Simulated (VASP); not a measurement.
Wanted: the native input for a VASP 6.6.1 run.

| Property | Result |
| --- | --- |
| Task | single point |
| Functional | PBEsol |
| Potentials or basis | VASP PAW PBE potentials, release 64 (Ti_sv, As) |
| Cutoff | 520 eV |
| k mesh | 12 × 12 × 8 |
| Occupations | gaussian, width 0.1 eV |
| Spin | no spin polarisation |
| Dipole correction | no |
| Further INCAR settings | ALGO = Normal; EDIFF = 1e-06; NBANDS = 25 |

The structure of TiAs lies in POSCAR:

```
TiAs
1.0
    3.6517646075      0.0000000000      0.0000000000
   -1.8258823038      3.1625209187      0.0000000000
    0.0000000000      0.0000000000      6.0960247046
Ti As
2 2
Direct
    0.0000000000      0.0000000000      0.5000000000
    0.0000000000      0.0000000000      0.0000000000
    0.6666666667      0.3333333333      0.7500000000
    0.3333333333      0.6666666667      0.2500000000
```

One way to write it, as run:

INCAR

```
PREC = Accurate
ENCUT = 520
EDIFF = 1E-6
ISMEAR = 0
SIGMA = 0.1
LREAL = False
LASPH = True
NELM = 60
ALGO = Normal
ISIF = 2
LWAVE = False
LCHARG = True
GGA = PS
LELF = True
LVHAR = True
NBANDS = 25
```

KPOINTS

```
Automatic mesh
0
Gamma
  12 12 8
```

Potentials or basis: VASP PAW PBE potentials, release 64 (Ti_sv, As).

Launch:

```bash
$ cat potpaw_PBE.64/Ti_sv/POTCAR potpaw_PBE.64/As/POTCAR > POTCAR
$ mpirun -np 1 vasp_std > vasp.out
```

Results of the run:

```json
{"Pressure": "-3.1 GPa", "Band gap on the k mesh": "zero (bands 17 and 18 overlap by 0.83 eV)"}
```

Caveat: the cell stands under tension; the PAW data sets were made with another functional, which shifts forces and pressure a little.

Run time: 97 s on 1 thread of AMD EPYC 9R45 96-Core Processor (Zen 5), on a shared host, peak memory 0.26 GiB.
